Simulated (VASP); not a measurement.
# BPd2 (Pnnm) in VASP: relaxation of cell and atoms with LDA

Aim: the relaxation of cell and atoms of BPd2 with LDA.

Everything below comes from runs of VASP 6.6.1. Logs are shortened: lines on timing, memory, paths and dates and some standing lists are left out, and cuts for length are marked.

## 1. The cell of the first run

Symmetry: Pnnm, No. 58, orthorhombic system. The conventional cell has a = 4.692 Å, b = 5.127 Å, c = 3.110 Å, α = 90.00°, β = 90.00°, γ = 90.00°. Within 2.8 Å of B (site symmetry 2/m) lie 6 Pd at 2.10 to 2.12 Å. Pd (site symmetry m) has 3 B at 2.10 to 2.12 Å and 12 Pd at 2.83 to 3.11 Å within 3.2 Å.

## 2. Relaxation of cell and atoms, LDA

File INCAR:

```
SYSTEM = BPd2
  ALGO = Normal
  EDIFF = 1E-7
  EDIFFG = -0.005
  ENCUT = 600
  IBRION = 2
  ISIF = 3
  ISMEAR = -1
  LASPH = .True.
  LCHARG = .False.
  LREAL = .False.
  LWAVE = .False.
  NELM = 60
  NSW = 70
  PREC = Accurate
  SIGMA = 0.05
```

File KPOINTS:

```
k-points
0
Gamma
  7 7 11
  0 0 0
```

File POSCAR:

```
BPd2
1.0
    4.6918000000      0.0000000000      0.0000000000
    0.0000000000      5.1271000000      0.0000000000
    0.0000000000      0.0000000000      3.1096000000
B Pd
2 4
Direct
    0.0000000000      0.0000000000      0.0000000000
    0.5000000000      0.5000000000      0.5000000000
    0.2500000000      0.3448900000      0.0000000000
    0.7500000000      0.6551100000      0.0000000000
    0.7500000000      0.1551100000      0.5000000000
    0.2500000000      0.8448900000      0.5000000000
```

Potentials or basis: VASP PAW LDA potentials, release 64 (B, Pd).

Run with:

```sh
cat potpaw_LDA.64/B/POTCAR potpaw_LDA.64/Pd/POTCAR > POTCAR
mpirun -np 1 vasp_std > vasp.out
```

OUTCAR:

```text
SYSTEM = BPd2
   EDIFF = 1E-7
   EDIFFG = -0.005
   ENCUT = 600
   IBRION = 2
   ISIF = 3
   ISMEAR = -1
   LASPH = .True.
   LREAL = .False.
   NELM = 60
   NSW = 70
   PREC = Accurate

 ion  position               nearest neighbor table
   1  0.000  0.000  0.000-   5 2.10   6 2.10   5 2.10   6 2.10   3 2.12   4 2.12
   2  0.500  0.500  0.500-   3 2.10   4 2.10   3 2.10   4 2.10   5 2.12   6 2.12
   3  0.250  0.345  0.000-   2 2.10   2 2.10   1 2.12   4 2.83   4 2.83   5 2.98   5 2.98   5 2.98
                             5 2.98   6 3.00   6 3.00   6 3.00   6 3.00
   4  0.750  0.655  0.000-   2 2.10   2 2.10   1 2.12   3 2.83   3 2.83   6 2.98   6 2.98   6 2.98
                             6 2.98   5 3.00   5 3.00   5 3.00   5 3.00
   5  0.750  0.155  0.500-   1 2.10   1 2.10   2 2.12   6 2.83   6 2.83   3 2.98   3 2.98   3 2.98
                             3 2.98   4 3.00   4 3.00   4 3.00   4 3.00
   6  0.250  0.845  0.500-   1 2.10   1 2.10   2 2.12   5 2.83   5 2.83   4 2.98   4 2.98   4 2.98
                             4 2.98   3 3.00   3 3.00   3 3.00   3 3.00

  LATTYP: Found a simple orthorhombic cell.
 ALAT       =     3.1096000000
 B/A-ratio  =     1.5088114227
 C/A-ratio  =     1.6487972730

  Lattice vectors:

 A1 = (   0.0000000000,   0.0000000000,   3.1096000000)
 A2 = (   4.6918000000,   0.0000000000,   0.0000000000)
 A3 = (   0.0000000000,   5.1271000000,   0.0000000000)

Analysis of symmetry for initial positions (statically):
=====================================================================
 Subroutine PRICEL returns:
 Original cell was already a primitive cell.

 Routine SETGRP: Setting up the symmetry group for a
 simple orthorhombic supercell.

 Subroutine GETGRP returns: Found  8 space group operations
 (whereof  4 operations were pure point group operations)
 out of a pool of  8 trial point group operations.

The static configuration has the point symmetry C_2h.
 The point group associated with its full space group is D_2h.

Analysis of symmetry for dynamics (positions and initial velocities):
=====================================================================
 Subroutine PRICEL returns:
 Original cell was already a primitive cell.

 Routine SETGRP: Setting up the symmetry group for a
 simple orthorhombic supercell.

 Subroutine GETGRP returns: Found  8 space group operations
 (whereof  4 operations were pure point group operations)
 out of a pool of  8 trial point group operations.

The dynamic configuration has the point symmetry C_2h.
 The point group associated with its full space group is D_2h.

 Subroutine INISYM returns: Found  8 space group operations
 (whereof  4 operations are pure point group operations),
 and found     1 'primitive' translations

----------------------------------------------------------------------------------------

                                     Primitive cell

  volume of cell :      74.8024

  direct lattice vectors                    reciprocal lattice vectors
     4.691800000  0.000000000  0.000000000     0.213137815  0.000000000  0.000000000
     0.000000000  5.127100000  0.000000000     0.000000000  0.195042032  0.000000000
     0.000000000  0.000000000  3.109600000     0.000000000  0.000000000  0.321584770

  length of vectors
     4.691800000  5.127100000  3.109600000     0.213137815  0.195042032  0.321584770

  position of ions in fractional coordinates (direct lattice)
     0.000000000  0.000000000  0.000000000
     0.500000000  0.500000000  0.500000000
     0.250000000  0.344890000  0.000000000
     0.750000000  0.655110000  0.000000000
     0.750000000  0.155110000  0.500000000
     0.250000000  0.844890000  0.500000000

  ion indices of the primitive-cell ions
   primitive index   ion index
                 1           1
                 2           2
                 3           3
                 4           4
                 5           5
                 6           6

----------------------------------------------------------------------------------------

 KPOINTS: k-points

Automatic generation of k-mesh.
 Grid dimensions read from file:
 generate k-points for:    7    7   11

 Generating k-lattice:

  Cartesian coordinates                     Fractional coordinates (reciprocal lattice)
     0.030448259  0.000000000  0.000000000     0.142857143  0.000000000  0.000000000
     0.000000000  0.027863147  0.000000000     0.000000000  0.142857143  0.000000000
     0.000000000  0.000000000  0.029234979     0.000000000  0.000000000  0.090909091

  Length of vectors
     0.030448259  0.027863147  0.029234979

  Shift w.r.t. Gamma in fractional coordinates (k-lattice)
     0.000000000  0.000000000  0.000000000

 Subroutine IBZKPT returns following result:
 ===========================================

 Found     96 irreducible k-points:

 Following reciprocal coordinates:
            Coordinates               Weight
  0.000000  0.000000  0.000000      1.000000
  0.142857  0.000000  0.000000      2.000000
  0.285714  0.000000  0.000000      2.000000
  0.428571  0.000000  0.000000      2.000000
  0.000000  0.142857  0.000000      2.000000
  0.142857  0.142857  0.000000      4.000000
[... 16 lines left out ...]
  0.285714  0.142857  0.090909      8.000000
  0.428571  0.142857  0.090909      8.000000
 [... further k-points ...]
   k-points           NKPTS =     96   k-points in BZ     NKDIM =     96   number of bands    NBANDS=     27
   number of dos      NEDOS =    301   number of ions     NIONS =      6
   total plane-waves  NPLWV =  47040
   dimension x,y,z NGX =    40 NGY =   42 NGZ =   28
   dimension x,y,z NGXF=    80 NGYF=   84 NGZF=   56
   ions per type =               2   4
   NGX,Y,Z   is equivalent  to a cutoff of  14.17, 13.62, 14.97 a.u.
   NGXF,Y,Z  is equivalent  to a cutoff of  28.35, 27.24, 29.94 a.u.
 SYSTEM =  BPd2
   PREC   = accura    normal or accurate (medium, high low for compatibility)
   ISTART =      0    job   : 0-new  1-cont  2-samecut
   ICHARG =      2    charge: 1-file 2-atom 10-const
   ISPIN  =      1    spin polarized calculation?
   LNONCOLLINEAR =      F non collinear calculations
   LSORBIT =      F    spin-orbit coupling
   LASPH  =      T    aspherical Exc in radial PAW
   ENCUT  =  600.0 eV  44.10 Ry    6.64 a.u.   9.37 10.24  6.21*2*pi/ulx,y,z
   NELM   =     60;   NELMIN=  2; NELMDL= -5     # of ELM steps
   EDIFF  = 0.1E-06   stopping-criterion for ELM
   LREAL  =      F    real-space projection
   EDIFFG = -.5E-02   stopping-criterion for IOM
   NSW    =     70    number of steps for IOM
   IBRION =      2    ionic relax: 0-MD 1-quasi-New 2-CG
   NFREE  =      1    steps in history (QN), initial steepest desc. (CG)
   ISIF   =      3    stress and relaxation
   ISYM   =      2    0-nonsym 1-usesym 2-fastsym
   POTIM  = 0.5000    time-step for ionic-motion
   TEBEG  =    0.0;   TEEND  =   0.0 temperature during run
   PSTRESS=    0.0 pullay stress
   NELECT =      46.0000    total number of electrons
   NUPDOWN=      -1.0000    fix difference up-down
   EMIN   =  10.00;   EMAX   =-10.00  energy-range for DOS
   EFERMI =   0.00;   METHOD = LEGACY
   ISMEAR =    -1;   SIGMA  =   0.05  broadening in eV -4-tet -1-fermi 0-gaus
   EFERMI_NEDOS =   21; number of points for ismear=-14 and -15
   IALGO  =     38    algorithm
   IMIX   =      4    mixing-type and parameters
     AMIX     =   0.40;   BMIX     =  1.00
     AMIX_MAG =   1.60;   BMIX_MAG =  1.00
  volume/ion in A,a.u.               =      12.47        84.13
  Fermi-wavevector in a.u.,A,eV,Ry     =   1.392159  2.630799 26.369542  1.938107
  Thomas-Fermi vector in A             =   2.515929
   LORBIT       =      0    0 simple, 1 ext, 2 COOP (PROOUT), +10 PAW based schemes
   GGA     = CA    functional components
   LHFCALC =     F    Hartree Fock is set to
   AEXX    =    0.0000 exact exchange contribution
   IVDW    =     0    specifies the selected vdW correction
   LEPSILON=     F    determine dielectric tensor
   LRPA    =     F    only Hartree local field effects (RPA)
 conjugate gradient relaxation of ions
 non-spin polarized calculation
  energy-cutoff  :      600.00
  volume of cell :       74.80
 maximum number of plane-waves:      2520
 NGX is ok and might be reduce to    40
   NGX = 19   NGY = 21   NGZ = 13

--------------------------------------- Ionic step        1  -------------------------------------------

 number of electron      46.0000015 magnetization

 Free energy of the ion-electron system (eV)
  ---------------------------------------------------
  ext. energy  EPLUGINS =         0.00000000
  ---------------------------------------------------
  free energy    TOTEN  =       -42.56055159 eV

  energy without entropy =      -42.54381297  energy(sigma->0) =      -42.55218228

------------------------ aborting loop because EDIFF is reached ----------------------------------------

  FORCE on cell =-STRESS in cart. coord.  units (eV):
  Direction    XX          YY          ZZ          XY          YZ          ZX
  --------------------------------------------------------------------------------------
  -------------------------------------------------------------------------------------
  Total       -2.8460350     -2.8654410     -2.5559652     -0.0000000      0.0000000      0.0000000
  in kB      -60.9586040    -61.3742564    -54.7456630     -0.0000000      0.0000000      0.0000000
  external PRESSURE =     -59.0261744 kB  Pullay stress =       0.0000000 kB
[... 27 lines left out ...]
--------------------------------------- Ionic step        2  -------------------------------------------

 number of electron      45.9999993 magnetization

 E-fermi :  10.5242     XC(G=0): -13.4164

 val. band max:       10.5158791406   @ k =   0.4286   0.2857   0.4545
 cond. band min:      10.5355854422   @ k =   0.2857   0.0000   0.1818
 fundamental gap:      0.0197063016
 Fermi energy:        10.5242354901

 k-point     1 :       0.0000    0.0000    0.0000
  band No.  band energies     occupation
      1      -0.7594      2.00000
      2       2.1834      2.00000
      3       3.0743      2.00000
      4       3.5708      2.00000
      5       3.8594      2.00000
      6       4.6519      2.00000
[... 784 lines left out ...]
  FREE ENERGIE OF THE ION-ELECTRON SYSTEM (eV)
  ---------------------------------------------------
  free  energy   TOTEN  =       -42.5987854153 eV

  energy  without entropy=      -42.5824194136  energy(sigma->0) =      -42.59060241

[... ionic steps 4 to 10 ...]

--------------------------------------- Ionic step       11  -------------------------------------------

 number of electron      46.0000004 magnetization

------------------------ aborting loop because EDIFF is reached ----------------------------------------
[... 75 lines left out ...]
--------------------------------------- Ionic step       13  -------------------------------------------

 number of electron      46.0000004 magnetization

 Free energy of the ion-electron system (eV)
  ---------------------------------------------------
  ext. energy  EPLUGINS =         0.00000000
  ---------------------------------------------------
  free energy    TOTEN  =       -42.59959707 eV

  energy without entropy =      -42.58277075  energy(sigma->0) =      -42.59118391

 E-fermi :   9.8375     XC(G=0): -13.1832

 val. band max:        9.8348197873   @ k =   0.2857   0.1429   0.0000
 cond. band min:       9.8474959089   @ k =   0.2857   0.4286   0.3636
 fundamental gap:      0.0126761216
 Fermi energy:         9.8375294870

 k-point     1 :       0.0000    0.0000    0.0000
  band No.  band energies     occupation
      1      -1.0971      2.00000
      2       1.7493      2.00000
      3       2.7573      2.00000
      4       3.2352      2.00000
      5       3.4801      2.00000
      6       4.2646      2.00000
[... 744 lines left out ...]
  FREE ENERGIE OF THE ION-ELECTRON SYSTEM (eV)
  ---------------------------------------------------
  free  energy   TOTEN  =       -42.5995970673 eV

  energy  without entropy=      -42.5827707495  energy(sigma->0) =      -42.59118391

 reached required accuracy - stopping structural energy minimisation
```

Run time: 8.3 min. Hardware: 1 thread of Intel Xeon 6975P-C (Granite Rapids), shared host; peak memory 0.32 GiB.

What came out:

```
Free energy                           : -42.5996 eV
Relaxed volume                        : 12.14 Å³/atom
Relaxed cell                          : a = 4.650 Å, b = 5.058 Å, c = 3.097 Å, α = 90.00°, β = 90.00°, γ = 90.00°
Space group after relaxing (to 0.1 Å) : Pnnm (No. 58)
Energy gained by relaxing             : 6.5 meV/atom
Ionic steps                           : 13
Pressure after relaxing               : 0.0 GPa
Band gap on the k mesh                : zero (bands 23 and 24 overlap by 2.45 eV)
```

Forces in eV/Å, atoms in the order of the input:
```
B    0.000  0.000  0.000
B    0.000  0.000  0.000
Pd  -0.002 -0.002  0.000
Pd   0.002  0.002  0.000
Pd  -0.002  0.002  0.000
Pd   0.002 -0.002  0.000
```

Step by step:
| step | energy change (eV) | largest force (eV/Å) | pressure (GPa) | volume (Å³) |
| --- | --- | --- | --- | --- |
| 1 | 0.0000 | 0.1152 | -5.90 | 74.80 |
| 2 | 0.0529 | 0.2110 | 10.43 | 69.94 |
| 3 | -0.0382 | 0.0090 | -0.06 | 72.83 |
| 4 | -0.0382 | 0.0103 | 0.07 | 72.80 |
| 5 | -0.0387 | 0.0090 | 0.07 | 72.79 |
| 6 | -0.0388 | 0.0252 | 0.08 | 72.78 |
| 7 | -0.0389 | 0.0171 | -0.08 | 72.85 |
| 8 | -0.0389 | 0.0132 | -0.17 | 72.88 |
| 9 | -0.0390 | 0.0041 | -0.05 | 72.85 |
| 10 | -0.0390 | 0.0052 | 0.03 | 72.83 |
| 11 | -0.0390 | 0.0045 | 0.02 | 72.84 |
| 12 | -0.0390 | 0.0039 | 0.01 | 72.84 |
| 13 | -0.0390 | 0.0022 | 0.00 | 72.85 |

Final structure:
```
CELL_PARAMETERS angstrom
4.65039 0.00000 0.00000
0.00000 5.05780 0.00000
0.00000 0.00000 3.09709
ATOMIC_POSITIONS crystal
B 0.00000 0.00000 0.00000
B 0.50000 0.50000 0.50000
Pd 0.25116 0.34502 0.00000
Pd 0.74884 0.65498 0.00000
Pd 0.75116 0.15498 0.50000
Pd 0.24884 0.84502 0.50000
```

Levels at points of the mesh, in eV from the Fermi level:
| k point | band 19 | band 20 | band 21 | band 22 | band 23 | band 24 | band 25 | band 26 | band 27 |
| --- | --- | --- | --- | --- | --- | --- | --- | --- | --- |
| (0.00, 0.00, 0.00) | -1.84 | -1.84 | -1.77 | -1.60 | -0.13 | 0.73 | 1.61 | 2.58 | 2.85 |
